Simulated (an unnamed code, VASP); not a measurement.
## Cross-check of BaO between VASP and the unnamed code

Wanted: the spread between two codes on one cell, functional and k mesh.

Calculated with the unnamed code; plane waves, with VASP 6.6.1 beside it; band structure at PBE-EpsX and band structure at HSE06, spin-orbit coupling.

The database entry behind the starting cell differs from later determinations by our own check (about 0.7 % short), so it need not match the best structure at ambient conditions.

### Step 1. The structure

The structure is cubic, space group Fm-3m (No. 225). Conventional cell: a = 5.500 Å, b = 5.500 Å, c = 5.500 Å, α = 90.00°, β = 90.00°, γ = 90.00°. Nearest to Ba lie 6 O at 2.75 Å. Nearest to O lie 6 Ba at 2.75 Å. Farther neighbours and most contacts between anions are not listed.

### Step 2. VASP: band structure, PBE-EpsX

The same path points are solved in both programs, so levels can be compared one by one.

Lines of VASP's logs that name or quote its potential files are left out.

Contents of INCAR:

```
SYSTEM = BaO
PREC = Accurate
ENCUT = 520
EDIFF = 1E-06
NELM = 100
ISMEAR = 0
SIGMA = 0.02
LREAL = .FALSE.
ALGO = Normal
LHFCALC = .TRUE.
AEXX = 0.232
GGA = PE
LASPH = .TRUE.
NBANDS = 14
PRECFOCK = Fast
HFRCUT = -1
LORBIT = 11
LWAVE = .FALSE.
LCHARG = .FALSE.
KPAR = 4
```

Contents of POSCAR:

```
BaO
1.0
    0.0000000000      2.7500000000      2.7500000000
    2.7500000000      0.0000000000      2.7500000000
    2.7500000000      2.7500000000      0.0000000000
Ba O
1 1
Direct
    0.0000000000      0.0000000000      0.0000000000
    0.5000000000      0.5000000000      0.5000000000
```

Contents of KPOINTS:

```
Automatic mesh
0
Gamma
4 4 4
0 0 0
```

Contents of KPOINTS_OPT:

```
Line mode
6
Line-mode
Reciprocal
  0.00000000   0.00000000   0.00000000 GAMMA
  0.50000000   0.00000000   0.50000000 X

  0.50000000   0.00000000   0.50000000 X
  0.50000000   0.25000000   0.75000000 W

  0.50000000   0.25000000   0.75000000 W
  0.37500000   0.37500000   0.75000000 K

  0.37500000   0.37500000   0.75000000 K
  0.00000000   0.00000000   0.00000000 GAMMA

  0.00000000   0.00000000   0.00000000 GAMMA
  0.50000000   0.50000000   0.50000000 L

  0.50000000   0.50000000   0.50000000 L
  0.62500000   0.25000000   0.62500000 U

  0.62500000   0.25000000   0.62500000 U
  0.50000000   0.25000000   0.75000000 W

  0.50000000   0.25000000   0.75000000 W
  0.50000000   0.50000000   0.50000000 L

  0.50000000   0.50000000   0.50000000 L
  0.37500000   0.37500000   0.75000000 K

  0.62500000   0.25000000   0.62500000 U
  0.50000000   0.00000000   0.50000000 X
```

The projector-augmented-wave data sets are Ba_sv and O (PBE family, release 64).

On the command line:

```sh
mpirun -np 4 vasp_std
```

Numbers of over 12 decimals in the logs are rounded to 6 here.

The log of the run:

```text
[banner, memory and clock lines left out]
running    4 mpi-ranks, on    1 nodes
 distrk:  each k-point on    1 cores,    4 groups
 distr:  one band on    1 cores,    1 groups

 POSCAR found type information on POSCAR BaO
 POSCAR found :  2 types and       2 ions
 LDA part: xc-table for (Slater+PW92), standard interpolation
 found WAVECAR, reading the header
 POSCAR, INCAR and KPOINTS ok, starting setup
 FFT: planning ... GRIDC
 FFT: planning ... GRID_SOFT
 FFT: planning ... GRID
 HFRCUT set to (new)   8.597519
 reading WAVECAR
 the WAVECAR file was read successfully
 initial charge from wavefunction
 entering main loop
       N       E                     dE             d eps       ncg     rms          rms(c)
DAV:   1    -0.142396754235E+02   -0.14240E+02   -0.18709E-01   224   0.478E+00    0.500E-01
DAV:   2    -0.142347285326E+02    0.49469E-02   -0.31071E-02   266   0.150E+00    0.393E-01
DAV:   3    -0.142344369824E+02    0.29155E-03   -0.36930E-03   248   0.509E-01    0.310E-01
DAV:   4    -0.142337739546E+02    0.66303E-03   -0.88349E-04   278   0.247E-01    0.138E-01
DAV:   5    -0.142336558340E+02    0.11812E-03   -0.36656E-04   230   0.147E-01    0.610E-02
DAV:   6    -0.142336074284E+02    0.48406E-04   -0.19508E-05   236   0.487E-02    0.389E-02
DAV:   7    -0.142335965666E+02    0.10862E-04   -0.11186E-05   258   0.309E-02    0.262E-02
DAV:   8    -0.142335943584E+02    0.22082E-05   -0.38196E-06   248   0.178E-02    0.142E-02
DAV:   9    -0.142335939981E+02    0.36024E-06   -0.15089E-06   222   0.109E-02
   1 F= -.14233594E+02 E0= -.14233594E+02  d E =-.252517E-46
 Start KPOINTS_OPT (optional k-point list driver)
k-point batch [1-8\60]
       N       E                     dE             ncg
DAV:   1    -0.278763220578E+03   -0.31411E+04      224
DAV:   2    -0.109961199287E+04   -0.82085E+03      296
DAV:   3    -0.116337141908E+04   -0.63759E+02      268
DAV:   4    -0.116457901722E+04   -0.12076E+01      288
DAV:   6    -0.116460076019E+04   -0.75081E-03      296
DAV:   7    -0.116460078683E+04   -0.26645E-04      232
DAV:   8    -0.116460078755E+04   -0.71871E-06      162
[...]
k-point batch [57-60\60]
       N       E                     dE             ncg
DAV:   1     0.208467434660E+04   -0.27249E+04      112
DAV:   2     0.173934005526E+04   -0.34533E+03      148
DAV:   3     0.171541879022E+04   -0.23921E+02      160
DAV:   4     0.171509800952E+04   -0.32078E+00      136
DAV:   5     0.171509341891E+04   -0.45906E-02      174
DAV:   6     0.171509332045E+04   -0.98463E-04      166
DAV:   7     0.171509331991E+04   -0.53587E-06      110
```

From OUTCAR (step 2):

```text
ion  position               nearest neighbor table
   1  0.000  0.000  0.000-   2 2.75   2 2.75   2 2.75   2 2.75   2 2.75   2 2.75
   2  0.500  0.500  0.500-   1 2.75   1 2.75   1 2.75   1 2.75   1 2.75   1 2.75

  LATTYP: Found a face centered cubic cell.
 ALAT       =     5.5000000000

 Subroutine GETGRP returns: Found 48 space group operations
 (whereof 48 operations were pure point group operations)

The static configuration has the point symmetry O_h .

 Found      8 irreducible k-points:

   k-points           NKPTS =      8   k-points in BZ     NKDIM =     64   number of bands    NBANDS=     14

   dimension x,y,z NGX =    30 NGY =   30 NGZ =   30
   dimension x,y,z NGXF=    60 NGYF=   60 NGZF=   60

   ENCUT  =  520.0 eV  38.22 Ry    6.18 a.u.   7.23  7.23  7.23*2*pi/ulx,y,z

   NELECT =      16.0000    total number of electrons

 k-points in reciprocal lattice and weights: Automatic mesh
   0.00000000  0.00000000  0.00000000       0.016
   0.25000000  0.00000000  0.00000000       0.125
   0.50000000  0.00000000  0.00000000       0.062
   0.25000000  0.25000000  0.00000000       0.094
   0.50000000  0.25000000  0.00000000       0.375
  -0.25000000  0.25000000  0.00000000       0.188
   0.50000000  0.50000000  0.00000000       0.047
  -0.25000000  0.50000000  0.25000000       0.094

  exchange ACFDT corr.  =         0.00000000  see jH, gK, PRB 81, 115126

 average (electrostatic) potential at core
       1 -32.0963       2 -64.3648

 E-fermi :   0.9957

 k-point     1 :       0.0000    0.0000    0.0000
  band No.  band energies     occupation
    ...
      4      -9.9759      2.00000
      5      -9.9759      2.00000
      6       0.3445      2.00000
      7       0.3445      2.00000
      8       0.3446      2.00000
      9       6.3152      0.00000
     10       7.4767      0.00000
     11       7.4767      0.00000
     12       7.4767      0.00000
     13       9.8706      0.00000
    ...

 k-point     2 :       0.2500    0.0000    0.0000
  band No.  band energies     occupation
    ...
      4     -10.0381      2.00000
      5     -10.0381      2.00000
      6      -0.6614      2.00000
      7      -0.3518      2.00000
      8      -0.3517      2.00000
      9       7.2257      0.00000
     10       8.6416      0.00000
     11       8.6416      0.00000
     12       8.6740      0.00000
     13      11.4234      0.00000
    ...

 k-point     3 :       0.5000    0.0000    0.0000
  band No.  band energies     occupation
    ...
      4     -10.0978      2.00000
      5     -10.0978      2.00000
      6      -1.4181      2.00000
      7      -0.9218      2.00000
      8      -0.9217      2.00000
      9       7.7727      0.00000
     10      10.2065      0.00000
     11      10.2065      0.00000
     12      11.0750      0.00000
     13      13.8518      0.00000
    ...

  energy-cutoff  :      520.00
  volume of cell :       41.59
      direct lattice vectors                 reciprocal lattice vectors
     0.000000000  2.750000000  2.750000000    -0.181818182  0.181818182  0.181818182
     2.750000000  0.000000000  2.750000000     0.181818182 -0.181818182  0.181818182
     2.750000000  2.750000000  0.000000000     0.181818182  0.181818182 -0.181818182

 POSITION                                       TOTAL-FORCE (eV/Angst)
 -----------------------------------------------------------------------------------
      0.00000      0.00000      0.00000        -0.000000      0.000000      0.000000
      2.75000      2.75000      2.75000         0.000000     -0.000000      0.000000
 -----------------------------------------------------------------------------------
    total drift:                                0.000000     -0.000000      0.000000

  FREE ENERGIE OF THE ION-ELECTRON SYSTEM (eV)
  ---------------------------------------------------
  free  energy   TOTEN  =       -14.2335939981 eV

  energy  without entropy=      -14.2335939981  energy(sigma->0) =      -14.23359400

 total charge
# of ion       s       p       d       tot
------------------------------------------
    1        2.014   5.635   0.312   7.962
    2        1.561   3.421   0.000   4.982
--------------------------------------------------
tot          3.576   9.056   0.312  12.944

[... 3 further parts left out ...]
```

The k-mesh is coarse for unscreened exact exchange, which converges slowly with it.

### Step 3. The unnamed code: band structure, PBE-EpsX

The unnamed code runs on its default PAW (the set named soft_2) files.

The same cell, functional, mesh and smearing now go to the unnamed code, which takes its cutoff from its data sets.

Contents of input.yaml:

```yaml
crystal:
  lattice:
    - [0.0, 2.75, 2.75]
    - [2.75, 0.0, 2.75]
    - [2.75, 2.75, 0.0]
  atoms:
    - { symbol: Ba, position: [0.0, 0.0, 0.0] }
    - { symbol: O, position: [0.5, 0.5, 0.5] }
hamiltonian:
  xc: { exchange: pbe, correlation: pbe, exx: { coeff: 0.232 } }
  pseudopotentials: { kind: paw }
kpoints:
  mp_grid: { grid: [4, 4, 4] }
  band_path:
    path:
      - [0.0, 0.0, 0.0]
      - [0.5, 0.0, 0.5]
      - [0.5, 0.2, 0.7]
      - [0.4, 0.35, 0.75]
      - [0.15, 0.15, 0.3]
      - [0.2, 0.2, 0.2]
      - [0.55, 0.4, 0.55]
      - [0.6, 0.25, 0.65]
      - [0.5, 0.25, 0.75]
      - [0.5, 0.5, 0.5]
      - [0.375, 0.375, 0.75]
      - [0.5, 0.0, 0.5]
    npoints: 1
scf:
  occupations: { method: gaussian, width: 0.02 }
  n_extra_bands: 7
output:
  forces: true
  stress: true
  eigenvalues: true
```

On the command line:

```sh
dft run input.yaml --threads 4 --pin off --max-ram 9216MiB --backend cpu --events-out ev --progress --plain --runs-dir out
```

The log of the run:

```text
Warning: output.stress: scf.convergence.dr2_threshold = 1e-7 eV (the SCF's general default) is looser than the 2e-10 eV advised for a printed stress (1e-10 eV for each atom of the cell: 2). What an SCF threshold leaves in a stress goes as its square root, and in the free energy as the threshold itself, and one threshold admits the most on a small cell: [figures from the program's tests cut] Set scf.convergence.dr2_threshold to 2e-10 eV or tighter. The threshold is an SCF's pass mark: one that does not reach it within its budget of iterations ends unconverged, or closes short of it on a stop that the run arms, and scf.convergence.dr2_threshold's page says what that costs each kind of run
Warning: output.stress: scf.exx.energy_threshold = 1e-6 eV is looser than the 2e-8 eV advised for a stress under a hybrid functional (1e-8 eV for each atom of the cell: 2). Every SCF of the exchange loop can meet its threshold on dr2 while the loop round them stops early: no threshold on dr2 bounds what that leaves in the stress. Set scf.exx.energy_threshold to 2e-8 eV or tighter. The threshold is the loop's pass mark: a loop that does not reach it within its budget of cycles ends unconverged, and scf.exx.energy_threshold's page has the law
scf.n_extra_bands = 7 over 8 filled bands (N_el = 16.0): the run solves 15 bands
Engine: dft, x86_64-unknown-linux-gnu
Pseudopotentials: kind: paw
Pseudopotential: Ba, paw, valence charge 10, recommended cutoff 420 eV (normal), Ba.paw
Pseudopotential: O, paw, valence charge 6, recommended cutoff 420 eV (normal), O.paw
Functional definition: unnamed
  parameter a_1 = 0.232
  exchange = (1 - a_1)*pbe_x + a_1*exact_x
  correlation = pbe_c
Crystal: 2 atoms, lattice volume = 41.594 Å³
Basis set: ecut = 420 eV, 869 PW (Γ), exchange–correlation on 54×54×54 points (8 copies of the dense FFT grid, shifted against one another)
Bands: 15, of which v1, the nominal top of the filled ones, is band 8 counted from 1 (7 counted from 0)
Symmetry: 48 space group operations
Space group: Fm-3m (ITA 225), of the structure as read, at distance tolerance 3.5e-5 Å
k-points: 8 of 64
Non-local potential: Ba, projectors of the file, l = 0: 3, l = 1: 2, l = 2: 2, l = 3: 2
Non-local potential: O, projectors of the file, l = 0: 2, l = 1: 2, l = 2: 1
PAW form: soft (Blöchl's): semilocal exchange-correlation on the pseudo side does not see the compensation charge
PAW frozen core: Ba, regenerated for the run's functional, and the local potential with it (the file was generated under x = pbe(κ = 0.804, μ = 0.219515), c = pbe(β = 0.066725))
PAW frozen core: O, regenerated for the run's functional, and the local potential with it (the file was generated under x = pbe(κ = 0.804, μ = 0.219515), c = pbe(β = 0.066725))
PAW one-centre angular grid: Ba, 194 points (default); XC on 64 Gauss nodes
PAW one-centre angular grid: O, 110 points (default); XC on 64 Gauss nodes
Initial density: superposition of atomic densities (neutral atoms: chi_scale 0, normalization atom), corrected by the library's trained network
Initial wavefunctions: pseudopotential atomic-orbital guess
Functional: x = pbe(κ = 0.804, μ = 0.219515), c = pbe(β = 0.066725), warm-up for x = 0.768 pbe(κ = 0.804, μ = 0.219515) + 0.232 exact, c = pbe(β = 0.066725)
SCF iter   1: F=—  HF=-6519.527311 eV  |F-HF|=—  |Δ(HF+E_count)|=         —  Δρ=7.97e-4  dr2=2.11e-4  ethr=1.77e-3  ⟨swp⟩=2.1  Hψ=1019  notcnv=0
preconditioner: auto → none  [insulator: Δε(μ)=1.948 eV  Ē_g=14.724 eV  σ=0.020 eV  W_gap=1.00  n_scr=14 (ndim 8)  ℏωp=21.5 eV  f_vac=0.000  D(μ)=0.00/eV (n_scr^D=0)]
SCF iter   2: F=-6519.527663 eV  HF=-6519.527579 eV  |F-HF|=8.45e-5  |Δ(HF+E_count)|=   2.67e-4  Δρ=3.45e-4  dr2=3.39e-5  ethr=1.32e-6  ⟨swp⟩=5.6  Hψ=366  notcnv=0  defer=6
SCF 1 stopped early in 2 iterations: F = -6519.527663 eV  dr2 = 3.39e-5
  greatest PAW one-centre occupation: 0.955 electrons in one spin orbital (limit 2), on the Ba atom at site 0 (counted from 0), in its partial waves of l = 0
Initial density: handed on by an earlier stage of this run
Initial wavefunctions: those handed on with the density
Functional: x = 0.768 pbe(κ = 0.804, μ = 0.219515) + 0.232 exact, c = pbe(β = 0.066725)
Frozen-core exchange: fock
SCF iter   1: F=—  HF=-6522.906692 eV  |F-HF|=—  |Δ(HF+E_count)|=         —  Δρ=7.56e-3  dr2=4.55e-2  ethr=2.12e-6  ⟨swp⟩=12.1  Hψ=755  notcnv=0
preconditioner: auto → none  [insulator: Δε(μ)=3.985 eV  Ē_g=17.665 eV  σ=0.020 eV  W_gap=1.00  n_scr=14 (ndim 8)  ℏωp=21.5 eV  f_vac=0.000  D(μ)=0.00/eV (n_scr^D=0)]
SCF iter   2: F=—  HF=-6522.899358 eV  |F-HF|=—  |Δ(HF+E_count)|=   7.33e-3  Δρ=8.96e-3  dr2=2.59e-2  ethr=2.12e-6  ⟨swp⟩=6.4  Hψ=530  notcnv=0  defer=3
SCF iter   3: F=—  HF=-6522.893845 eV  |F-HF|=—  |Δ(HF+E_count)|=   5.51e-3  Δρ=1.81e-3  dr2=2.00e-3  ethr=2.12e-6  ⟨swp⟩=5.4  Hψ=411  notcnv=0
SCF iter   4: F=—  HF=-6522.899421 eV  |F-HF|=—  |Δ(HF+E_count)|=   5.58e-3  Δρ=9.90e-4  dr2=7.77e-4  ethr=2.12e-6  ⟨swp⟩=6.0  Hψ=406  notcnv=0
iter 5 solved again at ethr=5.23e-8 eV; its pass at ethr=2.12e-6 eV (dr2=8.37e-6 eV) is discarded
SCF iter   5: F=—  HF=-6522.899227 eV  |F-HF|=—  |Δ(HF+E_count)|=   1.94e-4  Δρ=1.35e-4  dr2=1.70e-5  ethr=5.23e-8  ⟨swp⟩=4.0  Hψ=475  notcnv=0
SCF iter   6: F=-6522.899292 eV  HF=-6522.899293 eV  |F-HF|=4.32e-7  |Δ(HF+E_count)|=   6.57e-5  Δρ=6.93e-5  dr2=2.32e-6  ethr=5.23e-8  ⟨swp⟩=4.9  Hψ=321  notcnv=0  defer=2
SCF 2 stopped early in 6 iterations: F = -6522.899292 eV  dr2 = 2.32e-6
hybrid outer 1: dexx = +6.856e-3 eV, tail = 1.35e-5 eV
Frozen-core exchange: fock
SCF iter   1: F=—  HF=-6522.899297 eV  |F-HF|=—  |Δ(HF+E_count)|=         —  Δρ=5.31e-5  dr2=9.21e-7  ethr=4.23e-7  ⟨swp⟩=7.4  Hψ=391  notcnv=0
preconditioner: auto → none  [insulator: Δε(μ)=3.821 eV  Ē_g=17.555 eV  σ=0.020 eV  W_gap=1.00  n_scr=14 (ndim 8)  ℏωp=21.5 eV  f_vac=0.002  D(μ)=0.00/eV (n_scr^D=0)]
SCF iter   2: F=—  HF=-6522.899297 eV  |F-HF|=—  |Δ(HF+E_count)|=   4.02e-8  Δρ=8.92e-6  dr2=3.01e-8  ethr=5.01e-9  ⟨swp⟩=3.4  Hψ=226  notcnv=0
SCF iter   3: F=—  HF=-6522.899297 eV  |F-HF|=—  |Δ(HF+E_count)|=   1.60e-7  Δρ=8.65e-6  dr2=1.23e-8  ethr=8.70e-11  ⟨swp⟩=5.2  Hψ=446  notcnv=0  defer=4
SCF iter   4: F=-6522.899297 eV  HF=-6522.899297 eV  |F-HF|=4.27e-11  |Δ(HF+E_count)|=   4.98e-9  Δρ=8.96e-7  dr2=2.73e-10  ethr=7.50e-11  ⟨swp⟩=3.2  Hψ=228  notcnv=0  defer=3
SCF 3 converged in 4 iterations: F = -6522.899297 eV  dr2 = 2.73e-10
  Residual-converged pass: ⟨swp⟩=3.0  Hψ=234  notcnv=0  max |occ|·‖R‖ = 2.3e-6 eV (tolerance 2.4e-6 eV)  dr2=3.11e-10  dr2_onsite=2.14e-11  max |Δocc| = 0.0e0
hybrid outer 2: dexx = +1.705e-7 eV, tail = 5.45e-9 eV, Δε = 1.97e-3 eV (about 5.58e-5 eV left of the loop's levels)
NSCF: frozen V_eff on 12 k-points
hybrid SCF converged: 2 outer / 10 inner (+2 warm-up), last move |dexx| = 1.71e-7 eV, tail = 5.45e-9 eV
Stability not checked: this state was not tested for a lower state beside it, because the functional holds exact exchange (a hybrid, or Hartree-Fock), whose exchange loop this test does not read (fock_operator; see scf.lower_state_search)
Free energy (F): -6522.899297 eV
Frozen-core exchange: fock
Harris-Foulkes:  -6522.899297 eV  (|F-HF|=4.27e-11)
Internal energy: -6522.899297 eV  (E = F + TS)
E sigma→0 (E₀):  -6522.899297 eV
Fermi energy:    9.558477 eV
--- Per-component energies (eV) ---
  E_band       = -38.893295
  E_kinetic    = 346.632877
  E_local      = -553.287465  (includes V_loc(G=0)·N_el)
  E_nonlocal   = 103.677341
  E_hartree    = 198.842876
  E_xc         = -192.701916
  E_vxc        = -184.124648  (∫ρ·V_xc dr)
  E_exx        = -41.718664  (= α·E_x^exact, valence–valence)
  E_paw        = -5396.746770  (= ΣΔE_a)
  E_vpaw       = -66.041960  (= ΣTr[D̂ρ^β])
  E_aug_tail   = 0.002384  (compensation charges beyond the density's cutoff)
  E_ewald      = -987.434990
  E_core_change = -0.164974  (= ΣΔE_core)
  E_smearing   = -0.000000  (= −TS)
  E_closure    = 0.000004  (closes the sum)
  Σ components = -6522.899297   (vs F -6522.899297, Δ=0.00e0)
--- Forces (eV/Å), atoms counted from 1 ---
  atom   1  Ba    -0.00000000    -0.00000000    -0.00000000
  atom   2  O      0.00000000    -0.00000000    -0.00000000
  max |Σ_I F_I| component: 2.12e-29 eV/Å
--- Stress (GPa, compression-positive) ---
        1.461575       0.000000       0.000000
        0.000000       1.461575       0.000000
        0.000000       0.000000       1.461575
  P = ⅓ Tr σ = 1.4616 GPa (14.616 kbar)
--- Band table (eV; the first three rows and the last of 8) ---
  k-point 0: bands = [... 4 lower, -3.0320, 7.0884, 7.0884, 7.0884, 13.2349, 14.3961, 14.3961, 14.3961, ... 3 higher]
  k-point 1: bands = [... 4 lower, -3.0933, 6.1606, 6.4619, 6.4619, 14.0206, 15.4802, 15.4802, 15.5375, ... 3 higher]
  k-point 2: bands = [... 4 lower, -3.1524, 5.4599, 5.9355, 5.9355, 14.6646, 17.1148, 17.1148, 17.3266, ... 3 higher]
  k-point 7: bands = [... 4 lower, -3.1224, 6.0795, 7.4014, 7.4014, 14.1809, 14.1809, 16.7620, 19.7378, ... 3 higher]
```

Elapsed: 14 s, on 4 threads of Intel Xeon Platinum 8488C (Sapphire Rapids), shared host; peak memory 0.66 GiB.

### Step 4. Differences

Known differences besides the PAW data sets themselves: exact exchange at q = 0 is treated differently, which shows on coarse meshes; VASP keeps PBE cores, the unnamed code makes them for the functional; the cutoff is 420 eV in the unnamed code and 520 eV in VASP; VASP takes a coarser grid for exact exchange (PRECFOCK = Fast). Total energies have different zeros and are not compared.

Both answers:

```csv
quantity,unnamed code,VASP,difference
gap over the path points (eV),3.822,3.747,+0.074
```

Levels at points of the path, from each program's valence-band top (eV; 3 filled, then empty):

```csv
k (reciprocal lattice),unnamed code,VASP
0.000 0.000 0.000,-0.56 -0.56 -0.56 5.59 6.75 6.75,-0.45 -0.45 -0.45 5.52 6.68 6.68
0.500 0.000 0.500,-0.28 -0.28 0.00 3.82 8.19 10.96,-0.21 -0.21 0.00 3.75 8.13 11.20
0.500 0.200 0.700,-1.45 -0.29 -0.18 5.66 7.50 9.05,-1.43 -0.27 -0.18 5.67 7.59 8.99
0.400 0.350 0.750,-1.19 -0.77 -0.17 5.35 8.39 9.27,-1.17 -0.75 -0.17 5.35 8.53 9.21
0.150 0.150 0.300,-1.55 -1.33 -0.57 6.16 7.31 7.46,-1.52 -1.29 -0.51 6.22 7.26 7.47
0.200 0.200 0.200,-1.24 -1.00 -1.00 6.34 7.21 7.46,-1.19 -0.95 -0.95 6.39 7.18 7.45
0.550 0.400 0.550,-1.84 -1.52 -1.27 6.91 8.08 9.61,-1.85 -1.52 -1.27 6.91 8.20 9.65
0.600 0.250 0.650,-1.19 -0.77 -0.17 5.35 8.39 9.27,-1.17 -0.75 -0.17 5.35 8.53 9.21
0.500 0.250 0.750,-1.57 -0.25 -0.25 6.53 6.53 9.11,-1.55 -0.23 -0.23 6.59 6.59 9.05
0.500 0.500 0.500,-2.19 -1.71 -1.71 7.02 9.47 9.47,-2.21 -1.72 -1.72 6.98 9.41 9.41
```

Among the levels compared (up to four filled and three empty ones at each point), filled levels agree within 108 meV and empty ones within 237 meV.

[end of part 1 of 2]

[Lines on the potential files, build, host, timing and source positions are cut from VASP's logs without a mark.]

[Logs are printed without paths, hosts, clocks, repeated set-up lines and the standing remarks that a program may print on its own settings, such as how far it seeks lower states.]

[Hosts, paths, dates, database ids (printed as entryN), source tags and the programs' standing remarks are cut or masked in the printed files.]
